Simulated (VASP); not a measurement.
# Ba2NF (R-3m) in VASP: notebook

Runs on Ba2NF. Level: r2SCAN. Tasks: single point.

Program: VASP 6.6.1. These are calculated values, not measurements. Logs are shortened: lines on timing, memory, paths and dates and some standing lists are left out, and cuts for length are marked.

**1. The cell of the first run**

It takes space group R-3m (No. 166, trigonal). The conventional cell has a = 3.882 Å, b = 3.882 Å, c = 18.995 Å, α = 90.00°, β = 90.00°, γ = 120.00°. Within 3.5 Å of Ba (site symmetry 3m) lie 3 N at 2.69 Å and 3 F at 2.80 Å. Within 3.5 Å of N (site symmetry -3m) lie 6 Ba at 2.69 Å. F (site symmetry -3m) has 6 Ba at 2.80 Å within 3.7 Å.

**2. Single point, r2SCAN**

The input, POSCAR:

```
Ba2NF
1.0
    1.9408137957      1.1205293674      6.3315435740
   -1.9408137957      1.1205293674      6.3315435740
    0.0000000000     -2.2410587348      6.3315435740
Ba N F
2 1 1
Direct
    0.7553794881      0.7553794881      0.7553794881
    0.2446205119      0.2446205119      0.2446205119
    0.5000000000      0.5000000000      0.5000000000
    0.0000000000      0.0000000000      0.0000000000
```

The input, INCAR.step1:

```
SYSTEM = Ba2NF
PREC = Accurate
ENCUT = 520
ISMEAR = 0
SIGMA = 0.01
LREAL = .False.
LASPH = .True.
NELM = 80
NBANDS = 24
GGA = PE
ALGO = Normal
EDIFF = 1E-4
LWAVE = .True.
LCHARG = .False.
```

The input, INCAR.step2:

```
SYSTEM = Ba2NF
PREC = Accurate
ENCUT = 520
EDIFF = 1E-6
ISMEAR = 0
SIGMA = 0.01
LREAL = .False.
LASPH = .True.
NELM = 80
ALGO = Normal
ISIF = 2
LWAVE = .False.
LCHARG = .True.
METAGGA = R2SCAN
LMIXTAU = .True.
LELF = .True.
LVHAR = .True.
NBANDS = 24
ISTART = 1
```

The input, KPOINTS:

```
Automatic mesh
0
Gamma
  6 6 6
  0 0 0
```

Potentials or basis: VASP PAW PBE potentials, release 64 (Ba_sv, N, F).

Run with:

```bash
$ cat potpaw_PBE.64/Ba_sv/POTCAR potpaw_PBE.64/N/POTCAR potpaw_PBE.64/F/POTCAR > POTCAR
$ cp INCAR.step1 INCAR
$ mpirun -np 1 vasp_std > vasp.out
$ cp INCAR.step2 INCAR
$ mpirun -np 1 vasp_std > vasp.out
```

OUTCAR:

```text
SYSTEM = Ba2NF
   PREC = Accurate
   ENCUT = 520
   EDIFF = 1E-6
   ISMEAR = 0
   LREAL = .False.
   LASPH = .True.
   NELM = 80
   ISIF = 2
   METAGGA = R2SCAN
   ISTART = 1

 ion  position               nearest neighbor table
   1  0.755  0.755  0.755-   3 2.69   3 2.69   3 2.69   4 2.80   4 2.80   4 2.80   2 3.71   2 3.71
                             2 3.71   2 4.05   2 4.05   2 4.05
   2  0.245  0.245  0.245-   3 2.69   3 2.69   3 2.69   4 2.80   4 2.80   4 2.80   1 3.71   1 3.71
                             1 3.71   1 4.05   1 4.05   1 4.05
   3  0.500  0.500  0.500-   2 2.69   2 2.69   1 2.69   1 2.69   2 2.69   1 2.69
   4  0.000  0.000  0.000-   1 2.80   1 2.80   2 2.80   2 2.80   1 2.80   2 2.80

  LATTYP: Found a trigonal (rhomboedric) cell.
 ALAT       =     6.7164565272
 COS(alpha) =     0.8329996733

  Lattice vectors:

 A1 = (   1.9408137957,   1.1205293674,   6.3315435740)
 A2 = (  -1.9408137957,   1.1205293674,   6.3315435740)
 A3 = (   0.0000000000,  -2.2410587348,   6.3315435740)

Analysis of symmetry for initial positions (statically):
=====================================================================
 Subroutine PRICEL returns:
 Original cell was already a primitive cell.

 Routine SETGRP: Setting up the symmetry group for a
 trigonal (rhombohedral) supercell.

 Subroutine GETGRP returns: Found 12 space group operations
 (whereof 12 operations were pure point group operations)
 out of a pool of 12 trial point group operations.

The static configuration has the point symmetry D_3d.

Analysis of symmetry for dynamics (positions and initial velocities):
=====================================================================
 Subroutine PRICEL returns:
 Original cell was already a primitive cell.

 Routine SETGRP: Setting up the symmetry group for a
 trigonal (rhombohedral) supercell.

 Subroutine GETGRP returns: Found 12 space group operations
 (whereof 12 operations were pure point group operations)
 out of a pool of 12 trial point group operations.

The dynamic configuration has the point symmetry D_3d.

 Subroutine INISYM returns: Found 12 space group operations
 (whereof 12 operations are pure point group operations),
 and found     1 'primitive' translations

----------------------------------------------------------------------------------------

                                     Primitive cell

  volume of cell :      82.6167

  direct lattice vectors                    reciprocal lattice vectors
     1.940813796  1.120529367  6.331543574     0.257623890  0.148739222  0.052646456
    -1.940813796  1.120529367  6.331543574    -0.257623890  0.148739222  0.052646456
     0.000000000 -2.241058735  6.331543574     0.000000000 -0.297478445  0.052646456

  length of vectors
     6.716456527  6.716456527  6.716456527     0.302101100  0.302101100  0.302101100

  position of ions in fractional coordinates (direct lattice)
     0.755379488  0.755379488  0.755379488
     0.244620512  0.244620512  0.244620512
     0.500000000  0.500000000  0.500000000
     0.000000000  0.000000000  0.000000000

  ion indices of the primitive-cell ions
   primitive index   ion index
                 1           1
                 2           2
                 3           3
                 4           4

----------------------------------------------------------------------------------------

 KPOINTS: Automatic mesh

Automatic generation of k-mesh.
 Grid dimensions read from file:
 generate k-points for:    6    6    6

 Generating k-lattice:

  Cartesian coordinates                     Fractional coordinates (reciprocal lattice)
     0.042937315  0.024789870  0.008774409     0.166666667  0.000000000 -0.000000000
    -0.042937315  0.024789870  0.008774409     0.000000000  0.166666667 -0.000000000
     0.000000000 -0.049579741  0.008774409    -0.000000000 -0.000000000  0.166666667

  Length of vectors
     0.050350183  0.050350183  0.050350183

  Shift w.r.t. Gamma in fractional coordinates (k-lattice)
     0.000000000  0.000000000  0.000000000

 Subroutine IBZKPT returns following result:
 ===========================================

 Found     32 irreducible k-points:

 Following reciprocal coordinates:
            Coordinates               Weight
  0.000000  0.000000  0.000000      1.000000
  0.166667 -0.000000  0.000000      6.000000
  0.333333  0.000000 -0.000000      6.000000
  0.500000  0.000000  0.000000      3.000000
  0.166667  0.166667  0.000000      6.000000
  0.333333  0.166667  0.000000     12.000000
[... 16 lines left out ...]
  0.500000  0.500000  0.166667      6.000000
 -0.333333  0.500000  0.166667     12.000000
 [... further k-points ...]
   k-points           NKPTS =     32   k-points in BZ     NKDIM =     32   number of bands    NBANDS=     24
   number of dos      NEDOS =    301   number of ions     NIONS =      4
   total plane-waves  NPLWV = 125000
   dimension x,y,z NGX =    50 NGY =   50 NGZ =   50
   dimension x,y,z NGXF=   100 NGYF=  100 NGZF=  100
   ions per type =               2   1   1
   NGX,Y,Z   is equivalent  to a cutoff of  12.38, 12.38, 12.38 a.u.
   NGXF,Y,Z  is equivalent  to a cutoff of  24.75, 24.75, 24.75 a.u.
 SYSTEM =  Ba2NF
   PREC   = accura    normal or accurate (medium, high low for compatibility)
   ISTART =      1    job   : 0-new  1-cont  2-samecut
   ICHARG =      0    charge: 1-file 2-atom 10-const
   ISPIN  =      1    spin polarized calculation?
   LNONCOLLINEAR =      F non collinear calculations
   LSORBIT =      F    spin-orbit coupling
   LASPH  =      T    aspherical Exc in radial PAW
   ENCUT  =  520.0 eV  38.22 Ry    6.18 a.u.  12.49 12.49 12.49*2*pi/ulx,y,z
   NELM   =     80;   NELMIN=  2; NELMDL=  0     # of ELM steps
   EDIFF  = 0.1E-05   stopping-criterion for ELM
   LREAL  =      F    real-space projection
   EDIFFG = 0.1E-04   stopping-criterion for IOM
   NSW    =      0    number of steps for IOM
   IBRION =     -1    ionic relax: 0-MD 1-quasi-New 2-CG
   NFREE  =      0    steps in history (QN), initial steepest desc. (CG)
   ISIF   =      2    stress and relaxation
   ISYM   =      2    0-nonsym 1-usesym 2-fastsym
   POTIM  = 0.5000    time-step for ionic-motion
   TEBEG  =    0.0;   TEEND  =   0.0 temperature during run
   PSTRESS=    0.0 pullay stress
   NELECT =      32.0000    total number of electrons
   NUPDOWN=      -1.0000    fix difference up-down
   EMIN   =  10.00;   EMAX   =-10.00  energy-range for DOS
   EFERMI =   0.00;   METHOD = LEGACY
   ISMEAR =     0;   SIGMA  =   0.01  broadening in eV -4-tet -1-fermi 0-gaus
   EFERMI_NEDOS =   21; number of points for ismear=-14 and -15
   IALGO  =     38    algorithm
   IMIX   =      4    mixing-type and parameters
     AMIX     =   0.40;   BMIX     =  1.00
     AMIX_MAG =   1.60;   BMIX_MAG =  1.00
  volume/ion in A,a.u.               =      20.65       139.38
  Fermi-wavevector in a.u.,A,eV,Ry     =   1.193353  2.255110 19.375931  1.424091
  Thomas-Fermi vector in A             =   2.329369
   LORBIT       =      0    0 simple, 1 ext, 2 COOP (PROOUT), +10 PAW based schemes
   METAGGA = R2SCAN    functional components
   LHFCALC =     F    Hartree Fock is set to
   AEXX    =    0.0000 exact exchange contribution
   IVDW    =     0    specifies the selected vdW correction
   LEPSILON=     F    determine dielectric tensor
   LRPA    =     F    only Hartree local field effects (RPA)
 non-spin polarized calculation
 Gauss-broadening in eV      SIGMA  =   0.01
  energy-cutoff  :      520.00
  volume of cell :       82.62
 maximum number of plane-waves:      2243
 NGX is ok and might be reduce to    50
   NGX = 25   NGY = 25   NGZ = 25

 number of electron      32.0000006 magnetization

 Free energy of the ion-electron system (eV)
  ---------------------------------------------------
  ext. energy  EPLUGINS =         0.00000000
  ---------------------------------------------------
  free energy    TOTEN  =       -72.52968885 eV

  energy without entropy =      -72.52968885  energy(sigma->0) =      -72.52968885

 E-fermi :   3.3062     XC(G=0): -10.3216

 val. band max:        3.2090019700   @ k =   0.5000   0.5000   0.0000
 cond. band min:       4.1219930577   @ k =   0.5000   0.5000   0.0000
 fundamental gap:      0.9129910877
 Fermi energy:         3.3061796312

 k-point     1 :       0.0000    0.0000    0.0000
  band No.  band energies     occupation
      1     -24.6926      2.00000
      2     -24.2589      2.00000
      3     -22.2241      2.00000
      4     -11.0152      2.00000
      5      -8.7472      2.00000
      6      -8.7472      2.00000
[... 16 lines left out ...]
     23       9.5129      0.00000
     24       9.9347      0.00000

 k-point     2 :       0.1667   -0.0000    0.0000
  band No.  band energies     occupation
      1     -24.6053      2.00000
      2     -24.2353      2.00000
      3     -22.2551      2.00000
      4     -10.9812      2.00000
      5      -9.2408      2.00000
      6      -8.9491      2.00000
[... 16 lines left out ...]
     23       9.6824      0.00000
     24      10.2955      0.00000

 k-point     3 :       0.3333    0.0000   -0.0000
  band No.  band energies     occupation
      1     -24.4059      2.00000
      2     -24.1977      2.00000
      3     -22.3315      2.00000
      4     -10.9980      2.00000
      5      -9.8959      2.00000
      6      -9.3378      2.00000
[... 16 lines left out ...]
     23      10.5387      0.00000
     24      10.8117      0.00000
[... 514 lines left out ...]
 k-point    23 :       0.5000    0.5000    0.1667
  band No.  band energies     occupation
      1     -24.3442      2.00000
      2     -24.2642      2.00000
      3     -22.3274      2.00000
      4     -11.0593      2.00000
      5      -9.8923      2.00000
      6      -9.2390      2.00000
[... 16 lines left out ...]
     23      10.8969      0.00000
     24      10.9056      0.00000

 k-point    24 :      -0.3333    0.5000    0.1667
  band No.  band energies     occupation
      1     -24.2564      2.00000
      2     -24.2190      2.00000
      3     -22.3787      2.00000
      4     -11.1354      2.00000
      5     -10.0278      2.00000
      6      -9.4250      2.00000
[... 16 lines left out ...]
     23      11.1048      0.00000
     24      11.4097      0.00000

 [... further k-points ...]

------------------------ aborting loop because EDIFF is reached ----------------------------------------

  FORCE on cell =-STRESS in cart. coord.  units (eV):
  Direction    XX          YY          ZZ          XY          YZ          ZX
  --------------------------------------------------------------------------------------
  -------------------------------------------------------------------------------------
  Total        4.5596145      4.5596145      4.6083431      0.0000000      0.0000000      0.0000000
  in kB       88.4241203     88.4241203     89.3691076      0.0000000      0.0000000      0.0000000
  external PRESSURE =      88.7391161 kB  Pullay stress =       0.0000000 kB

 VOLUME and BASIS-vectors are now :
 -----------------------------------------------------------------------------
  energy-cutoff  :      520.00
  volume of cell :       82.62
      direct lattice vectors                 reciprocal lattice vectors
     1.940813796  1.120529367  6.331543574     0.257623890  0.148739222  0.052646456
    -1.940813796  1.120529367  6.331543574    -0.257623890  0.148739222  0.052646456
     0.000000000 -2.241058735  6.331543574     0.000000000 -0.297478445  0.052646456

 POSITION                                       TOTAL-FORCE (eV/Angst)
 -----------------------------------------------------------------------------------
      0.00000      0.00000     14.34815        -0.000000     -0.000000     -0.175320
      0.00000      0.00000      4.64648        -0.000000     -0.000000      0.175320
      0.00000      0.00000      9.49732         0.000000      0.000000     -0.000000
      0.00000      0.00000      0.00000        -0.000000      0.000000      0.000000
 -----------------------------------------------------------------------------------
    total drift:                                0.000000      0.000000     -0.000000

  FREE ENERGIE OF THE ION-ELECTRON SYSTEM (eV)
  ---------------------------------------------------
  free  energy   TOTEN  =       -72.5296888517 eV

  energy  without entropy=      -72.5296888517  energy(sigma->0) =      -72.52968885
```

It took 8.1 min on 1 thread of AMD EPYC 9R45 (Zen 5), shared host; peak memory 0.39 GiB.

What came out:

| Quantity | Value |
| --- | --- |
| Free energy | -72.5297 eV |
| Pressure | 8.9 GPa |
| Largest force | 0.175 eV/Å |
| Band gap on the k mesh | 0.91 eV |

Forces on the atoms (eV/Å):
```
Ba   0.000  0.000 -0.175
Ba   0.000  0.000  0.175
N    0.000  0.000  0.000
F    0.000  0.000  0.000
```

Stress tensor (GPa, compression positive):
```
8.84 0.00 0.00
0.00 8.84 0.00
0.00 0.00 8.94
```

Caveat: the cell stands under pressure; the PAW data sets were made with another functional, which shifts forces and pressure a little; spin-orbit coupling is left out, which moves the levels of the heavy elements.

**3. Single point, r2SCAN**

This run uses another cell than the first one, of 21.47 Å³/atom.

The input, POSCAR:

```
Ba2NF
1.0
    1.9613286716      1.1323736365      6.4453262311
   -1.9613286716      1.1323736365      6.4453262311
    0.0000000000     -2.2647472731      6.4453262311
Ba N F
2 1 1
Direct
    0.7562568591      0.7562568591      0.7562568591
    0.2437431409      0.2437431409      0.2437431409
    0.5000000000      0.5000000000      0.5000000000
    0.0000000000      0.0000000000      0.0000000000
```

The input, INCAR.step1:

```
SYSTEM = Ba2NF
ALGO = Normal
EDIFF = 1E-4
ENCUT = 520
GGA = PE
ISMEAR = 0
LASPH = .TRUE.
LCHARG = .FALSE.
LREAL = .FALSE.
LWAVE = .TRUE.
NBANDS = 24
NELM = 80
PREC = Accurate
SIGMA = 0.01
```

The input, INCAR.step2:

```
SYSTEM = Ba2NF
ALGO = Normal
EDIFF = 1E-7
ENCUT = 520
ISIF = 2
ISMEAR = 0
ISTART = 1
LASPH = .TRUE.
LCHARG = .TRUE.
LELF = .TRUE.
LMIXTAU = .TRUE.
LREAL = .FALSE.
LVHAR = .TRUE.
LWAVE = .FALSE.
METAGGA = R2SCAN
NBANDS = 24
NELM = 80
PREC = Accurate
SIGMA = 0.01
```

The input, KPOINTS:

```
k-points
0
G
  6 6 6
  0 0 0
```

Potentials or basis: VASP PAW PBE potentials, release 64 (Ba_sv, N, F).

Run with:

```bash
$ cat potpaw_PBE.64/Ba_sv/POTCAR potpaw_PBE.64/N/POTCAR potpaw_PBE.64/F/POTCAR > POTCAR
$ cp INCAR.step1 INCAR
$ mpirun -np 1 vasp_std > vasp.out
$ cp INCAR.step2 INCAR
$ mpirun -np 1 vasp_std > vasp.out
```

Wall time 10 min (1 thread of AMD EPYC 9R45 (Zen 5), shared host); peak memory 0.43 GiB.

It converged, with:

```yaml
Free_energy: -72.6734 eV
Pressure: 5.6 GPa
Largest_force: 0.165 eV/Å
Band_gap_on_the_k_mesh: 1.02 eV
```

Forces on the atoms (eV/Å):
```
Ba   0.000  0.000 -0.165
Ba   0.000  0.000  0.165
N    0.000  0.000  0.000
F    0.000  0.000  0.000
```

Stress tensor (GPa, compression positive):
```
5.58 0.00 0.00
0.00 5.58 0.00
0.00 0.00 5.67
```

Levels at points of the mesh, in eV from the valence-band top:
```
           k point  band 14  band 15  band 16  band 17  band 18  band 19
(0.00, 0.00, 0.00)    -1.15    -0.48    -0.48     2.53     3.80     3.84
(0.50, 0.00, 0.00)    -0.77    -0.22    -0.05     2.24     3.26     4.64
(0.50, 0.50, 0.00)    -0.75    -0.19     0.00     1.02     4.20     4.90
(0.50, 0.50, 0.50)    -1.30    -0.57    -0.57     3.18     3.45     4.59
```

Caveat: the cell stands under pressure; the PAW data sets were made with another functional, which shifts forces and pressure a little; spin-orbit coupling is left out, which moves the levels of the heavy elements. A k mesh can miss the band edges.

**4. Single point, r2SCAN**

This run uses another cell than the first one, of 22.13 Å³/atom.

The input, POSCAR:

```
Ba2NF
1.0
    1.9776106402      1.1417740355      6.5349502929
   -1.9776106402      1.1417740355      6.5349502929
    0.0000000000     -2.2835480710      6.5349502929
Ba N F
2 1 1
Direct
    0.7569659136      0.7569659136      0.7569659136
    0.2430340864      0.2430340864      0.2430340864
    0.5000000000      0.5000000000      0.5000000000
    0.0000000000      0.0000000000      0.0000000000
```

The input, INCAR.step1:

```
SYSTEM = Ba2NF
ALGO = Normal ; EDIFF = 1E-4
ENCUT = 520 ; GGA = PE
ISMEAR = 0 ; LASPH = .TRUE.
LCHARG = .FALSE. ; LREAL = .FALSE.
LWAVE = .TRUE. ; NBANDS = 24
NELM = 80 ; PREC = Accurate
SIGMA = 0.01
```

The input, INCAR.step2:

```
SYSTEM = Ba2NF
ALGO = Normal ; EDIFF = 1E-6
ENCUT = 520 ; ISIF = 2
ISMEAR = 0 ; ISTART = 1
LASPH = .TRUE. ; LCHARG = .FALSE.
LMIXTAU = .TRUE. ; LREAL = .FALSE.
LWAVE = .FALSE. ; METAGGA = R2SCAN
NBANDS = 24 ; NELM = 80
PREC = Accurate ; SIGMA = 0.01
```

KPOINTS is that of step 3.

Run with:

```bash
$ cat potpaw_PBE.64/Ba_sv/POTCAR potpaw_PBE.64/N/POTCAR potpaw_PBE.64/F/POTCAR > POTCAR
$ cp INCAR.step1 INCAR
$ mpirun -np 1 vasp_std > vasp.out
$ cp INCAR.step2 INCAR
$ mpirun -np 1 vasp_std > vasp.out
```

It took 11 min on 1 thread of AMD EPYC 9R45 (Zen 5), shared host; peak memory 0.43 GiB.

Results (log left out):

| Item | Value |
| --- | --- |
| Free energy | -72.7453 eV |
| Pressure | 3.4 GPa |
| Largest force | 0.159 eV/Å |
| Band gap on the k mesh | 1.10 eV |

Forces in eV/Å, atoms in the order of the input:
```
Ba   0.000  0.000 -0.159
Ba   0.000  0.000  0.159
N    0.000  0.000  0.000
F    0.000  0.000  0.000
```

Stress tensor (GPa, compression positive):
```
3.42 0.00 0.00
0.00 3.42 0.00
0.00 0.00 3.49
```

Levels at points of the mesh, in eV from the valence-band top:
```
           k point  band 14  band 15  band 16  band 17  band 18  band 19
(0.00, 0.00, 0.00)    -1.12    -0.45    -0.45     2.37     3.76     3.85
(0.50, 0.00, 0.00)    -0.75    -0.20    -0.06     2.23     3.29     4.56
(0.50, 0.50, 0.00)    -0.74    -0.18     0.00     1.10     4.14     4.74
(0.50, 0.50, 0.50)    -1.27    -0.53    -0.53     3.17     3.34     4.53
```

Caveat: the cell stands under pressure; the PAW data sets were made with another functional, which shifts forces and pressure a little; spin-orbit coupling is left out, which moves the levels of the heavy elements. A k mesh can miss the band edges.

(Part 1 of 3 ends here.)
